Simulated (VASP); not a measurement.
# HfO2: convergence with the SCF solver and speed settings

How sensitive are energy, pressure and forces of HfO2 to the SCF solver and speed settings? The series runs use PBE. The SCF solver tried: ALGO = Normal; ALGO = Fast; ALGO = VeryFast; ALGO = All; ALGO = Damped; AMIX = 0.1, BMIX = 0.01; AMIX = 0.8; IMIX = 1, AMIX = 0.2. The speed settings tried: KPAR = 1, NCORE = 1; KPAR = 1, NCORE = 2; KPAR = 1, NCORE = 8; KPAR = 2, NCORE = 1; KPAR = 2, NCORE = 4; KPAR = 8, NCORE = 1; LREAL = Auto; NSIM = 1; NSIM = 8; ALGO = Fast; ISYM = 0; PREC = Normal; LPLANE = .FALSE.. The start is a cell from a database of measured crystal structures.

Main program and level: VASP 6.6.1; PBE; plane waves and PAW (Hf_pv, O).

Report form: the programs' logs are mostly left out.

## Step 1: Set-up

It takes space group P2_1/c (No. 14, monoclinic). Conventional cell: a = 5.118 Å, b = 5.186 Å, c = 5.284 Å, α = 90.00°, β = 99.35°, γ = 90.00°. Nearest to Hf lie 7 O at 2.03 to 2.25 Å. Nearest to O lie 4 Hf at 2.14 to 2.25 Å. O has 3 Hf at 2.03 to 2.12 Å nearest. Farther neighbours and most contacts between anions are not listed.

Coordinates:

```xyz
12
Lattice="5.1180 0.0000 0.0000 0.0000 5.1857 0.0000 -0.8587 0.0000 5.2139" Properties=species:S:1:pos:R:3 pbc="T T T"
Hf    1.2314    0.2059    1.0845
Hf    3.4573    2.7987    1.5224
Hf    3.0279    4.9798    4.1294
Hf    0.8021    2.3870    3.6914
O     1.8842    3.9313    2.5032
O     2.8045    1.3384    0.1038
O     2.3751    1.2544    2.7107
O     1.4549    3.8473    5.1101
O     0.0821    1.7196    1.8076
O     4.6066    4.3124    0.7993
O     4.1773    3.4661    3.4062
O    -0.3473    0.8733    4.4146
```

## Step 2: SCF solver: ALGO = Normal

All solvers should reach one answer; they differ in cycles and robustness. PBE, the usual starting point, adds the gradient of the density.

File INCAR:

```
SYSTEM = HfO2
PREC = Accurate
ENCUT = 520
EDIFF = 1E-06
NELM = 100
ISMEAR = -1
SIGMA = 0.05
LREAL = .FALSE.
ALGO = Normal
GGA = PE
NBANDS = 56
LASPH = .TRUE.
LORBIT = 11
LWAVE = .FALSE.
LCHARG = .FALSE.
KPAR = 8
ISIF = 2
```

File POSCAR:

```
HfO2
1.0
    5.1180000000      0.0000000000      0.0000000000
    0.0000000000      5.1857000000      0.0000000000
   -0.8586630598      0.0000000000      5.2138671406
Hf O
4 8
Direct
    0.2755000000      0.0397000000      0.2080000000
    0.7245000000      0.5397000000      0.2920000000
    0.7245000000      0.9603000000      0.7920000000
    0.2755000000      0.4603000000      0.7080000000
    0.4487000000      0.7581000000      0.4801000000
    0.5513000000      0.2581000000      0.0199000000
    0.5513000000      0.2419000000      0.5199000000
    0.4487000000      0.7419000000      0.9801000000
    0.0742000000      0.3316000000      0.3467000000
    0.9258000000      0.8316000000      0.1533000000
    0.9258000000      0.6684000000      0.6533000000
    0.0742000000      0.1684000000      0.8467000000
```

File KPOINTS:

```
Automatic mesh
0
Gamma
5 5 5
0 0 0
```

The projector-augmented-wave data sets are Hf_pv and O (PBE family, release 64).

Command:

```sh
$ mpirun -np 8 vasp_std
```

Elapsed: 35 s, on 8 MPI ranks of Intel Xeon 6975P-C (Granite Rapids), shared host; peak memory 3.2 GiB.

The gap is read on the k-mesh alone, so it is an upper bound where the band edges lie off the mesh. Spin-orbit coupling is off here; with elements this heavy it splits and shifts levels by tenths of an eV or more. Harder data sets than Hf_pv exist (the GW ones), and pressures, volumes and forces can shift noticeably with them.

This step gave:

| Item | Value |
| --- | --- |
| SCF cycles | 16 |
| electrons | 88 |
| bands | 56 |
| irreducible k-points | 39 |
| symmetry operations | 4 |
| free energy (TOTEN) | -122.0286 eV |
| Fermi energy | 4.225 eV |
| pressure | 2.660 GPa |
| metallic | no |
| valence top at k | 0, 0, 0 |
| conduction bottom at k | 0.4, 0, 0 |
| least direct gap at k | 0.4, 0, 0.2 |
| gap on the k-mesh | 4.165 eV |
| least direct gap on the k-mesh | 4.230 eV |

The series starts at -10.1691 eV an atom and 2.66 GPa, after 16 cycles in 35 s.

## Step 3: SCF solver: ALGO = Fast

Changes to INCAR since step 2:

```diff
@@ -8,3 +8,3 @@
 LREAL = .FALSE.
-ALGO = Normal
+ALGO = Fast
 GGA = PE
```

POSCAR is that of step 2.

KPOINTS is that of step 2.

Command:

```sh
$ mpirun -np 8 vasp_std
```

Elapsed: 37 s, on 8 MPI ranks; peak memory 3.2 GiB.

Against the first of the series the energy stays within 0.01 meV an atom and the pressure within 0.01 GPa, after 18 cycles in 37 s.

## Step 4: SCF solver: ALGO = VeryFast

Changes to INCAR since step 3:

```diff
@@ -8,3 +8,3 @@
 LREAL = .FALSE.
-ALGO = Fast
+ALGO = VeryFast
 GGA = PE
```

POSCAR is that of step 3.

KPOINTS is that of step 3.

Command:

```sh
$ mpirun -np 8 vasp_std
```

Run time: 38 s. Hardware: 8 MPI ranks; peak memory 3.2 GiB; 4.2 min of CPU time.

Against the first of the series the energy stays within 0.01 meV an atom; the pressure moves by -0.01 GPa, after 22 cycles in 38 s.

## Step 5: SCF solver: ALGO = All

Changes to INCAR since step 4:

```diff
@@ -8,3 +8,3 @@
 LREAL = .FALSE.
-ALGO = VeryFast
+ALGO = All
 GGA = PE
```

POSCAR is that of step 4.

KPOINTS is that of step 4.

Command:

```sh
$ mpirun -np 8 vasp_std
```

Run time: 35 s. Hardware: 8 MPI ranks; peak memory 5 GiB; 4 min of CPU time.

Against the first of the series the energy stays within 0.01 meV an atom and the pressure within 0.01 GPa, after 20 cycles in 35 s.

## Step 6: SCF solver: ALGO = Damped

Changes to INCAR since step 5:

```diff
@@ -8,3 +8,3 @@
 LREAL = .FALSE.
-ALGO = All
+ALGO = Damped
 GGA = PE
```

POSCAR is that of step 5.

KPOINTS is that of step 5.

Command:

```sh
$ mpirun -np 8 vasp_std
```

The job ended after 34 s (8 MPI ranks; peak memory 5 GiB).

Against the first of the series the energy stays within 0.01 meV an atom and the pressure within 0.01 GPa, after 27 cycles in 34 s.

## Step 7: SCF solver: AMIX = 0.1, BMIX = 0.01

Changes to INCAR since step 6:

```diff
@@ -8,3 +8,3 @@
 LREAL = .FALSE.
-ALGO = Damped
+ALGO = Normal
 GGA = PE
@@ -17 +17,3 @@
 ISIF = 2
+AMIX = 0.1
+BMIX = 0.01
```

POSCAR is that of step 6.

KPOINTS is that of step 6.

Command:

```sh
$ mpirun -np 8 vasp_std
```

Wall time 43 s (8 MPI ranks); peak memory 3.2 GiB; 5.5 min of CPU time.

Against the first of the series the energy stays within 0.01 meV an atom and the pressure within 0.01 GPa, after 23 cycles in 43 s.

## Step 8: SCF solver: AMIX = 0.8

Changes to INCAR since step 7:

```diff
@@ -17,3 +17,2 @@
 ISIF = 2
-AMIX = 0.1
-BMIX = 0.01
+AMIX = 0.8
```

POSCAR is that of step 7.

KPOINTS is that of step 7.

Command:

```sh
$ mpirun -np 8 vasp_std
```

Run time: 32 s. Hardware: 8 MPI ranks; peak memory 3.2 GiB.

Against the first of the series the energy stays within 0.01 meV an atom and the pressure within 0.01 GPa, after 18 cycles in 32 s.

## Step 9: SCF solver: IMIX = 1, AMIX = 0.2

Changes to INCAR since step 8:

```diff
@@ -17,2 +17,3 @@
 ISIF = 2
-AMIX = 0.8
+IMIX = 1
+AMIX = 0.2
```

POSCAR is that of step 8.

KPOINTS is that of step 8.

Command:

```sh
$ mpirun -np 8 vasp_std
```

Run time: 63 s. Hardware: 8 MPI ranks; peak memory 3 GiB.

Against the first of the series the energy stays within 0.01 meV an atom and the pressure within 0.01 GPa, after 41 cycles in 63 s.

## Step 10: The SCF solver series as a table

This step: convergence of PBE results with the solver; plane waves and PAW (VASP 6.6.1).

No new run; the numbers come from the runs before.

Differences are taken from the run with ALGO = Normal. Results of the series, by row:

| setting | status | energy less the reference (meV/atom) | pressure (GPa) | largest force difference (meV/Å) | gap (eV) | SCF cycles | wall time (s) |
| --- | --- | --- | --- | --- | --- | --- | --- |
| ALGO = Normal | converged | 0 | 2.66 | 0 | 4.165 | 16 | 35 |
| ALGO = Fast | converged | 6.67e-6 | 2.664 | 0.068 | 4.165 | 18 | 37 |
| ALGO = VeryFast | converged | -7.50e-6 | 2.649 | 0.193 | 4.165 | 22 | 38 |
| ALGO = All | converged | 8.33e-6 | 2.658 | 0.146 | 4.165 | 20 | 35 |
| ALGO = Damped | converged | 2.17e-5 | 2.66 | 0.499 | 4.165 | 27 | 34 |
| AMIX = 0.1, BMIX = 0.01 | converged | -4.92e-5 | 2.664 | 0.071 | 4.165 | 23 | 43 |
| AMIX = 0.8 | converged | -6.67e-6 | 2.657 | 0.248 | 4.165 | 18 | 32 |
| IMIX = 1, AMIX = 0.2 | converged | 2.02e-4 | 2.66 | 0.114 | 4.164 | 41 | 63 |

## Step 11: Speed settings: KPAR = 1, NCORE = 1

This step: PBE; plane waves and PAW (Hf_pv, O) (VASP 6.6.1).

KPAR splits the ranks over k-points and NCORE shares a band among ranks; these and NSIM or LPLANE change the time, not the physics, while LREAL, PREC, ALGO and ISYM can move both.

Changes to INCAR since step 9:

```diff
@@ -15,5 +15,4 @@
 LCHARG = .FALSE.
-KPAR = 8
+KPAR = 1
+NCORE = 1
 ISIF = 2
-IMIX = 1
-AMIX = 0.2
```

POSCAR is that of step 9.

KPOINTS is that of step 9.

Command:

```sh
$ mpirun -np 8 vasp_std
```

Elapsed: 28 s, on 8 MPI ranks; peak memory 1.3 GiB.

This step gave:

```
SCF cycles        : 16
Fermi energy      : 4.225 eV
gap on the k-mesh : 4.165 eV
```

The series starts at -10.1691 eV an atom and 2.66 GPa, after 16 cycles in 28 s.

## Step 12: Speed settings: KPAR = 1, NCORE = 2

Changes to INCAR since step 11:

```diff
@@ -16,3 +16,3 @@
 KPAR = 1
-NCORE = 1
+NCORE = 2
 ISIF = 2
```

POSCAR is that of step 11.

KPOINTS is that of step 11.

Command:

```sh
$ mpirun -np 8 vasp_std
```

Run time: 28 s. Hardware: 8 MPI ranks; peak memory 1.2 GiB.

Against the first of the series the energy stays within 0.01 meV an atom and the pressure within 0.01 GPa, after 16 cycles in 28 s.

## Step 13: Speed settings: KPAR = 1, NCORE = 8

Changes to INCAR since step 12:

```diff
@@ -16,3 +16,3 @@
 KPAR = 1
-NCORE = 2
+NCORE = 8
 ISIF = 2
```

POSCAR is that of step 12.

KPOINTS is that of step 12.

Command:

```sh
$ mpirun -np 8 vasp_std
```

Run time: 30 s. Hardware: 8 MPI ranks; peak memory 1.1 GiB.

Against the first of the series the energy stays within 0.01 meV an atom and the pressure within 0.01 GPa, after 16 cycles in 30 s.

## Step 14: Speed settings: KPAR = 2, NCORE = 1

Changes to INCAR since step 13:

```diff
@@ -15,4 +15,4 @@
 LCHARG = .FALSE.
-KPAR = 1
-NCORE = 8
+KPAR = 2
+NCORE = 1
 ISIF = 2
```

POSCAR is that of step 13.

KPOINTS is that of step 13.

Command:

```sh
$ mpirun -np 8 vasp_std
```

The job ended after 25 s (8 MPI ranks; peak memory 1.7 GiB; 3.1 min of CPU time).

Against the first of the series the energy stays within 0.01 meV an atom and the pressure within 0.01 GPa, after 16 cycles in 25 s.

## Step 15: Speed settings: KPAR = 2, NCORE = 4

Changes to INCAR since step 14:

```diff
@@ -16,3 +16,3 @@
 KPAR = 2
-NCORE = 1
+NCORE = 4
 ISIF = 2
```

POSCAR is that of step 14.

KPOINTS is that of step 14.

Command:

```sh
$ mpirun -np 8 vasp_std
```

It took 24 s on 8 MPI ranks; peak memory 1.4 GiB.

Against the first of the series the energy stays within 0.01 meV an atom and the pressure within 0.01 GPa, after 16 cycles in 24 s.

## Step 16: Speed settings: KPAR = 8, NCORE = 1

Changes to INCAR since step 15:

```diff
@@ -15,4 +15,4 @@
 LCHARG = .FALSE.
-KPAR = 2
-NCORE = 4
+KPAR = 8
+NCORE = 1
 ISIF = 2
```

POSCAR is that of step 15.

KPOINTS is that of step 15.

Command:

```sh
$ mpirun -np 8 vasp_std
```

It took 29 s on 8 MPI ranks; peak memory 3.2 GiB; 3.7 min of CPU time.

Against the first of the series the energy stays within 0.01 meV an atom and the pressure within 0.01 GPa, after 16 cycles in 29 s.

## Step 17: Speed settings: LREAL = Auto

Changes to INCAR since step 16:

```diff
@@ -7,3 +7,3 @@
 SIGMA = 0.05
-LREAL = .FALSE.
+LREAL = Auto
 ALGO = Normal
@@ -16,3 +16,2 @@
 KPAR = 8
-NCORE = 1
 ISIF = 2
```

POSCAR is that of step 16.

KPOINTS is that of step 16.

Command:

```sh
$ mpirun -np 8 vasp_std
```

Elapsed: 41 s, on 8 MPI ranks; peak memory 3 GiB.

Against the first of the series the energy moves by -0.37 meV an atom while the pressure stays within 0.01 GPa, after 16 cycles in 41 s.

## Step 18: Speed settings: NSIM = 1

Changes to INCAR since step 17:

```diff
@@ -7,3 +7,3 @@
 SIGMA = 0.05
-LREAL = Auto
+LREAL = .FALSE.
 ALGO = Normal
@@ -17 +17,2 @@
 ISIF = 2
+NSIM = 1
```

POSCAR is that of step 17.

KPOINTS is that of step 17.

Command:

```sh
$ mpirun -np 8 vasp_std
```

It took 24 s on 8 MPI ranks; peak memory 3.1 GiB; 3.1 min of CPU time.

Against the first of the series the energy stays within 0.01 meV an atom and the pressure within 0.01 GPa, after 16 cycles in 24 s.

## Step 19: Speed settings: NSIM = 8

Changes to INCAR since step 18:

```diff
@@ -17,2 +17,2 @@
 ISIF = 2
-NSIM = 1
+NSIM = 8
```

POSCAR is that of step 18.

KPOINTS is that of step 18.

Command:

```sh
$ mpirun -np 8 vasp_std
```

Run time: 28 s. Hardware: 8 MPI ranks; peak memory 3.4 GiB.

Against the first of the series the energy stays within 0.01 meV an atom and the pressure within 0.01 GPa, after 16 cycles in 28 s.

## Step 20: Speed settings: ALGO = Fast

Changes to INCAR since step 19:

```diff
@@ -8,3 +8,3 @@
 LREAL = .FALSE.
-ALGO = Normal
+ALGO = Fast
 GGA = PE
@@ -17,2 +17 @@
 ISIF = 2
-NSIM = 8
```

POSCAR is that of step 19.

KPOINTS is that of step 19.

Command:

```sh
$ mpirun -np 8 vasp_std
```

It took 29 s on 8 MPI ranks; peak memory 3.2 GiB.

Against the first of the series the energy stays within 0.01 meV an atom and the pressure within 0.01 GPa, after 18 cycles in 29 s.

## Step 21: Speed settings: ISYM = 0

Changes to INCAR since step 20:

```diff
@@ -8,3 +8,3 @@
 LREAL = .FALSE.
-ALGO = Fast
+ALGO = Normal
 GGA = PE
@@ -17 +17,2 @@
 ISIF = 2
+ISYM = 0
```

POSCAR is that of step 20.

KPOINTS is that of step 20.

Command:

```sh
$ mpirun -np 8 vasp_std
```

Wall time 41 s (8 MPI ranks); peak memory 3.9 GiB.

Against the first of the series the energy stays within 0.01 meV an atom and the pressure within 0.01 GPa, after 16 cycles in 41 s.

## Step 22: Speed settings: PREC = Normal

Changes to INCAR since step 21:

```diff
@@ -1,3 +1,3 @@
 SYSTEM = HfO2
-PREC = Accurate
+PREC = Normal
 ENCUT = 520
@@ -17,2 +17 @@
 ISIF = 2
-ISYM = 0
```

POSCAR is that of step 21.

KPOINTS is that of step 21.

Command:

```sh
$ mpirun -np 8 vasp_std
```

The job ended after 18 s (8 MPI ranks; peak memory 2.6 GiB).

Against the first of the series the energy moves by -0.02 meV an atom while the pressure stays within 0.01 GPa, after 16 cycles in 18 s.

## Step 23: Speed settings: LPLANE off

Changes to INCAR since step 22:

```diff
@@ -1,3 +1,3 @@
 SYSTEM = HfO2
-PREC = Normal
+PREC = Accurate
 ENCUT = 520
@@ -17 +17,2 @@
 ISIF = 2
+LPLANE = .FALSE.
```

POSCAR is that of step 22.

KPOINTS is that of step 22.

Command:

```sh
$ mpirun -np 8 vasp_std
```

The job ended after 27 s (8 MPI ranks; peak memory 3.2 GiB).

Against the first of the series the energy stays within 0.01 meV an atom and the pressure within 0.01 GPa, after 16 cycles in 27 s.

## Step 24: The speed settings series as a table

This step: convergence of PBE results with the speed; plane waves and PAW (VASP 6.6.1).

Derived from the runs above.

Differences are taken from the run with PREC = Normal. Results of the series, by row:

| setting | status | energy less the reference (meV/atom) | pressure (GPa) | largest force difference (meV/Å) | gap (eV) | SCF cycles | wall time (s) |
| --- | --- | --- | --- | --- | --- | --- | --- |
| KPAR = 1, NCORE = 1 | converged | 0.02387 | 2.66 | 1.327 | 4.165 | 16 | 28 |
| KPAR = 1, NCORE = 2 | converged | 0.02387 | 2.66 | 1.327 | 4.165 | 16 | 28 |
| KPAR = 1, NCORE = 8 | converged | 0.02387 | 2.66 | 1.327 | 4.165 | 16 | 30 |
| KPAR = 2, NCORE = 1 | converged | 0.02387 | 2.66 | 1.327 | 4.165 | 16 | 25 |
| KPAR = 2, NCORE = 4 | converged | 0.02387 | 2.66 | 1.327 | 4.165 | 16 | 24 |
| KPAR = 8, NCORE = 1 | converged | 0.02387 | 2.66 | 1.327 | 4.165 | 16 | 29 |
| LREAL = Auto | converged | -0.3424 | 2.656 | 3.414 | 4.165 | 16 | 41 |
| NSIM = 1 | converged | 0.02387 | 2.661 | 1.329 | 4.165 | 16 | 24 |
| NSIM = 8 | converged | 0.02387 | 2.658 | 1.333 | 4.165 | 16 | 28 |
| ALGO = Fast | converged | 0.02388 | 2.664 | 1.327 | 4.165 | 18 | 29 |
| ISYM = 0 | converged | 0.02387 | 2.66 | 1.328 | 4.165 | 16 | 41 |
| PREC = Normal | converged | 0 | 2.66 | 0 | 4.165 | 16 | 17.6 |
| LPLANE = .FALSE. | converged | 0.02387 | 2.66 | 1.327 | 4.165 | 16 | 27 |

## Step 25: Outcome

- fewest SCF cycles: ALGO = Normal (16)
- most SCF cycles among converged runs: IMIX = 1, AMIX = 0.2 (41)
- spread of the pressure over the SCF solver: 0.0150 GPa
- spread of the energy over the SCF solver: 2.5e-4 meV/atom
- fastest of the speed settings: PREC = Normal (18 s)
- slowest of the speed settings: LREAL = Auto (41 s)
- spread of the pressure over the speed settings: 0.00811 GPa
- spread of the energy over the speed settings: 0.366 meV/atom

In words: All SCF solvers that converged agree within 0.05 meV an atom. No setting beats the 35 s of ALGO = Normal by a fifth or more; the slowest converged run is IMIX = 1, AMIX = 0.2, at 63 s. On a shared host such times are rough. Among the speed settings, LREAL = Auto moves the energy most against PREC = Normal (-0.3 meV an atom, 3.4 meV/Å in forces). No setting beats the 18 s of PREC = Normal by a fifth or more; the slowest converged run is LREAL = Auto, at 41 s. On a shared host such times are rough.

[Lines on the potential files, build, host, timing and source positions are cut from VASP's logs without a mark.]

[Logs are printed without paths, hosts, clocks, repeated set-up lines and the standing remarks that a program may print on its own settings, such as how far it seeks lower states.]

[Hosts, paths, dates, database ids (printed as entryN), source tags and the programs' standing remarks are cut or masked in the printed files.]

[A measured line is paired with the nearest computed mode of its activity, which favours agreement.]

[In band tables of VASP the shares of atoms and orbitals are scaled to a sum of 1 inside the atoms' spheres.]
